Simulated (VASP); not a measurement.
# BiBrO (P4/nmm) in VASP: electric field gradients with r2SCAN

Aim: the electric field gradients of BiBrO with r2SCAN.

All numbers are computed with VASP 6.6.1; they aren't measurements. Logs are shortened: lines on timing, memory, paths and dates and some standing lists are left out, and cuts for length are marked.

## Step 1: The cell of the first run

It takes space group P4/nmm (No. 129, tetragonal). Conventional cell: a = 3.916 Å, b = 3.916 Å, c = 8.077 Å, α = 90.00°, β = 90.00°, γ = 90.00°. Within 3.2 Å of Bi (site symmetry 4mm) lie 4 O at 2.32 Å and 4 Br at 3.16 Å. Br (site symmetry 4mm) has 6 Bi at 3.16 to 4.05 Å and 4 O at 3.39 Å and 8 Br at 3.75 to 3.92 Å within 4.2 Å. Within 3.1 Å of O (site symmetry -4m2) lie 4 Bi at 2.32 Å and 4 O at 2.77 Å.

## Step 2: Electric field gradients, r2SCAN

The input, POSCAR:

```
BiBrO
1.0
    3.9160000000      0.0000000000      0.0000000000
    0.0000000000      3.9160000000      0.0000000000
    0.0000000000      0.0000000000      8.0770000000
Bi Br O
2 2 2
Direct
    0.5000000000      0.0000000000      0.8453776451
    0.0000000000      0.5000000000      0.1546223549
    0.5000000000      0.0000000000      0.3433771390
    0.0000000000      0.5000000000      0.6566228610
    0.5000000000      0.5000000000      0.0000000000
    0.0000000000      0.0000000000      0.0000000000
```

The input, INCAR.step1:

```
SYSTEM = BiBrO
ALGO = Normal ; EDIFF = 1E-4
ENCUT = 520 ; GGA = PE
ISMEAR = 0 ; LASPH = .TRUE.
LCHARG = .FALSE. ; LREAL = .FALSE.
LWAVE = .TRUE. ; NBANDS = 37
NELM = 60 ; PREC = Accurate
SIGMA = 0.01
```

The input, INCAR.step2:

```
SYSTEM = BiBrO
ALGO = Normal ; EDIFF = 1E-8
ENCUT = 520 ; ISIF = 2
ISMEAR = 0 ; ISTART = 1
LASPH = .TRUE. ; LCHARG = .FALSE.
LEFG = .TRUE. ; LMIXTAU = .TRUE.
LREAL = .FALSE. ; LWAVE = .FALSE.
METAGGA = R2SCAN ; NBANDS = 37
NELM = 60 ; PREC = Accurate
SIGMA = 0.01
```

The input, KPOINTS:

```
k-points
0
G
  5 5 3
  0 0 0
```

Potentials or basis: VASP PAW PBE potentials, release 64 (Bi_d, Br, O).

The run is started by

```bash
cat potpaw_PBE.64/Bi_d/POTCAR potpaw_PBE.64/Br/POTCAR potpaw_PBE.64/O/POTCAR > POTCAR
cp INCAR.step1 INCAR
mpirun -np 1 vasp_std > vasp.out
cp INCAR.step2 INCAR
mpirun -np 1 vasp_std > vasp.out
```

OUTCAR:

```text
SYSTEM = BiBrO
   EDIFF = 1E-8
   ENCUT = 520
   ISIF = 2
   ISMEAR = 0
   ISTART = 1
   LASPH = .TRUE.
   LREAL = .FALSE.
   METAGGA = R2SCAN
   NELM = 60
   PREC = Accurate

 ion  position               nearest neighbor table
   1  0.500  0.000  0.845-   5 2.32   6 2.32   5 2.32   6 2.32   4 3.16   4 3.16   4 3.16   4 3.16
                             2 3.73   2 3.73   2 3.73   2 3.73
   2  0.000  0.500  0.155-   5 2.32   6 2.32   6 2.32   5 2.32   3 3.16   3 3.16   3 3.16   3 3.16
                             1 3.73   1 3.73   1 3.73   1 3.73
   3  0.500  0.000  0.343-   2 3.16   2 3.16   2 3.16   2 3.16
   4  0.000  0.500  0.657-   1 3.16   1 3.16   1 3.16   1 3.16
   5  0.500  0.500  0.000-   1 2.32   2 2.32   1 2.32   2 2.32
   6  0.000  0.000  0.000-   1 2.32   2 2.32   2 2.32   1 2.32

  LATTYP: Found a simple tetragonal cell.
 ALAT       =     3.9160000000
 C/A-ratio  =     2.0625638407

  Lattice vectors:

 A1 = (   3.9160000000,   0.0000000000,   0.0000000000)
 A2 = (   0.0000000000,   3.9160000000,   0.0000000000)
 A3 = (   0.0000000000,   0.0000000000,   8.0770000000)

Analysis of symmetry for initial positions (statically):
=====================================================================
 Subroutine PRICEL returns:
 Original cell was already a primitive cell.

 Routine SETGRP: Setting up the symmetry group for a
 simple tetragonal supercell.

 Subroutine GETGRP returns: Found 16 space group operations
 (whereof  8 operations were pure point group operations)
 out of a pool of 16 trial point group operations.

The static configuration has the point symmetry D_2d.
 The point group associated with its full space group is D_4h.

Analysis of symmetry for dynamics (positions and initial velocities):
=====================================================================
 Subroutine PRICEL returns:
 Original cell was already a primitive cell.

 Routine SETGRP: Setting up the symmetry group for a
 simple tetragonal supercell.

 Subroutine GETGRP returns: Found 16 space group operations
 (whereof  8 operations were pure point group operations)
 out of a pool of 16 trial point group operations.

The dynamic configuration has the point symmetry D_2d.
[... 148 lines left out ...]
 fundamental gap:      2.6074292141
 Fermi energy:         4.0707074252

 k-point     1 :       0.0000    0.0000    0.0000
  band No.  band energies     occupation
      1     -18.9715      2.00000
      2     -18.7334      2.00000
      3     -18.7334      2.00000
      4     -18.7233      2.00000
      5     -18.7211      2.00000
      6     -18.6898      2.00000
[... 469 lines left out ...]
     36      14.5149      0.00000
     37      15.2387      0.00000

------------------------ aborting loop because EDIFF is reached ----------------------------------------

  FORCE on cell =-STRESS in cart. coord.  units (eV):
  Direction    XX          YY          ZZ          XY          YZ          ZX
  --------------------------------------------------------------------------------------
  -------------------------------------------------------------------------------------
  Total        1.4957197      1.4957197      1.4104026      0.0000000      0.0000000      0.0000000
  in kB       19.3475222     19.3475222     18.2439235      0.0000000      0.0000000      0.0000000
  external PRESSURE =      18.9796559 kB  Pullay stress =       0.0000000 kB

 VOLUME and BASIS-vectors are now :
 -----------------------------------------------------------------------------
  energy-cutoff  :      520.00
  volume of cell :      123.86
      direct lattice vectors                 reciprocal lattice vectors
     3.916000000  0.000000000  0.000000000     0.255362615  0.000000000  0.000000000
     0.000000000  3.916000000  0.000000000     0.000000000  0.255362615  0.000000000
     0.000000000  0.000000000  8.077000000     0.000000000  0.000000000  0.123808345

 POSITION                                       TOTAL-FORCE (eV/Angst)
 -----------------------------------------------------------------------------------
      1.95800      0.00000      6.82812         0.000000      0.000000      0.009091
      0.00000      1.95800      1.24888        -0.000000     -0.000000     -0.009091
      1.95800      0.00000      2.77346        -0.000000      0.000000      0.068941
      0.00000      1.95800      5.30354        -0.000000      0.000000     -0.068941
      1.95800      1.95800      0.00000        -0.000000      0.000000      0.000000
      0.00000      0.00000      0.00000        -0.000000     -0.000000      0.000000
 -----------------------------------------------------------------------------------
    total drift:                                0.000000      0.000000      0.000000

  FREE ENERGIE OF THE ION-ELECTRON SYSTEM (eV)
  ---------------------------------------------------
  free  energy   TOTEN  =      -162.9175386992 eV

  energy  without entropy=     -162.9175386992  energy(sigma->0) =     -162.91753870

 Electric field gradients (V/A^2)
---------------------------------------------------------------------
 ion       V_xx      V_yy      V_zz      V_xy      V_xz      V_yz
---------------------------------------------------------------------
   1      56.408    56.408  -112.817     0.000     0.000     0.000
   2      56.408    56.408  -112.817     0.000     0.000     0.000
   3      27.217    27.217   -54.434     0.000    -0.000    -0.000
   4      27.217    27.217   -54.434    -0.000     0.000    -0.000
   5       2.733     2.733    -5.467    -0.000    -0.000    -0.000
   6       2.733     2.733    -5.467    -0.000    -0.000    -0.000
---------------------------------------------------------------------

 Electric field gradients after diagonalization (V/A^2)
 (convention: |V_zz| > |V_xx| > |V_yy|)
----------------------------------------------------------------------
 ion       V_xx      V_yy      V_zz     asymmetry (V_yy - V_xx)/ V_zz
----------------------------------------------------------------------
   1      56.408    56.408  -112.817       0.000
   2      56.408    56.408  -112.817       0.000
   3      27.217    27.217   -54.434       0.000
   4      27.217    27.217   -54.434       0.000
   5       2.733     2.733    -5.467       0.000
   6       2.733     2.733    -5.467       0.000
----------------------------------------------------------------------

           NMR quadrupolar parameters

 Cq : quadrupolar parameter    Cq=e*Q*V_zz/h
 eta: asymmetry parameters     (V_yy - V_xx)/ V_zz
 Q  : nuclear electric quadrupole moment in mb (millibarn)
----------------------------------------------------------------------
 ion       Cq(MHz)       eta       Q (mb)
----------------------------------------------------------------------
   1      -0.273       0.000       1.000
   2      -0.273       0.000       1.000
   3      -0.132       0.000       1.000
   4      -0.132       0.000       1.000
   5      -0.013       0.000       1.000
   6      -0.013       0.000       1.000
----------------------------------------------------------------------
```

OUTCAR.step1:

```text
SYSTEM = BiBrO
   EDIFF = 1E-4
   ENCUT = 520
   GGA = PE
   ISMEAR = 0
[... 707 lines left out ...]
      1.95800      0.00000      2.77346         0.000000     -0.000000      0.135385
      0.00000      1.95800      5.30354        -0.000000      0.000000     -0.135385
      1.95800      1.95800      0.00000         0.000000      0.000000     -0.000000
      0.00000      0.00000      0.00000         0.000000      0.000000     -0.000000
 -----------------------------------------------------------------------------------
    total drift:                                0.000000      0.000000      0.000000

  FREE ENERGIE OF THE ION-ELECTRON SYSTEM (eV)
  ---------------------------------------------------
  free  energy   TOTEN  =       -27.6647671633 eV

  energy  without entropy=      -27.6647671633  energy(sigma->0) =      -27.66476716
```

OSZICAR.step1:

```text
N       E                     dE             d eps       ncg     rms          rms(c)
DAV:   1     0.638486158855E+03    0.63849E+03   -0.27305E+04   888   0.168E+03
DAV:   2     0.624704285673E+02   -0.57602E+03   -0.55432E+03   920   0.457E+02
DAV:   3    -0.274606047698E+02   -0.89931E+02   -0.86664E+02  1069   0.183E+02
DAV:   4    -0.318902143888E+02   -0.44296E+01   -0.43916E+01  1032   0.424E+01
DAV:   5    -0.320307006092E+02   -0.14049E+00   -0.14044E+00  1182   0.796E+00    0.126E+01
DAV:   6    -0.277743826454E+02    0.42563E+01   -0.15001E+01  1346   0.416E+01    0.515E+00
DAV:   7    -0.276639625529E+02    0.11042E+00   -0.34609E+00   970   0.988E+00    0.310E+00
DAV:   8    -0.276702909294E+02   -0.63284E-02   -0.61282E-01  1047   0.392E+00    0.125E+00
DAV:   9    -0.276637922623E+02    0.64987E-02   -0.51528E-02  1282   0.184E+00    0.466E-01
DAV:  10    -0.276646220761E+02   -0.82981E-03   -0.15663E-02  1076   0.962E-01    0.102E-01
DAV:  11    -0.276647089126E+02   -0.86836E-04   -0.11141E-03  1121   0.213E-01    0.372E-02
DAV:  12    -0.276647671633E+02   -0.58251E-04   -0.25129E-04   859   0.800E-02
   1 F= -.27664767E+02 E0= -.27664767E+02  d E =-.255190E-15
```

Run time: 3.8 min. Hardware: 1 thread of Intel Xeon Platinum 8259CL at 2.50GHz (Skylake/Cascade Lake), shared host; peak memory 0.25 GiB.

What came out:

```yaml
Free_energy: -162.9175 eV
Pressure: 1.9 GPa
Largest_force: 0.069 eV/Å
Band_gap_on_the_k_mesh: 2.61 eV (least direct gap 2.94 eV)
Largest_electric_field_gradient_by_atom: Bi -112.8; Br -54.4; O -5.5 V/Å²
```

Forces on the atoms (eV/Å):
```
Bi   0.000  0.000  0.009
Bi   0.000  0.000 -0.009
Br   0.000  0.000  0.069
Br   0.000  0.000 -0.069
O    0.000  0.000  0.000
O    0.000  0.000  0.000
```

Stress tensor (GPa, compression positive):
```
1.93 0.00 0.00
0.00 1.93 0.00
0.00 0.00 1.82
```

Levels at points of the mesh, in eV from the valence-band top:
| k point | band 24 | band 25 | band 26 | band 27 | band 28 | band 29 | band 30 | band 31 | band 32 | band 33 |
| --- | --- | --- | --- | --- | --- | --- | --- | --- | --- | --- |
| (0.00, 0.00, 0.00) | -1.15 | -1.13 | -0.92 | -0.92 | -0.70 | 2.81 | 3.66 | 5.47 | 5.47 | 7.18 |

Electric field gradients, principal values (V/Å²):
```tsv
atom	least	middle	greatest (by size)
1 Bi	56.408	56.408	-112.817
2 Bi	56.408	56.408	-112.817
3 Br	27.217	27.217	-54.434
4 Br	27.217	27.217	-54.434
5 O	2.733	2.733	-5.467
6 O	2.733	2.733	-5.467
```

Caveat: without QUAD_EFG the Cq values of the log hold for a quadrupole moment of 1 mb, not for the nuclei; the PAW data sets were made with another functional, which shifts forces and pressure a little; spin-orbit coupling is left out, which moves the levels of the heavy elements. A k mesh can miss the band edges.
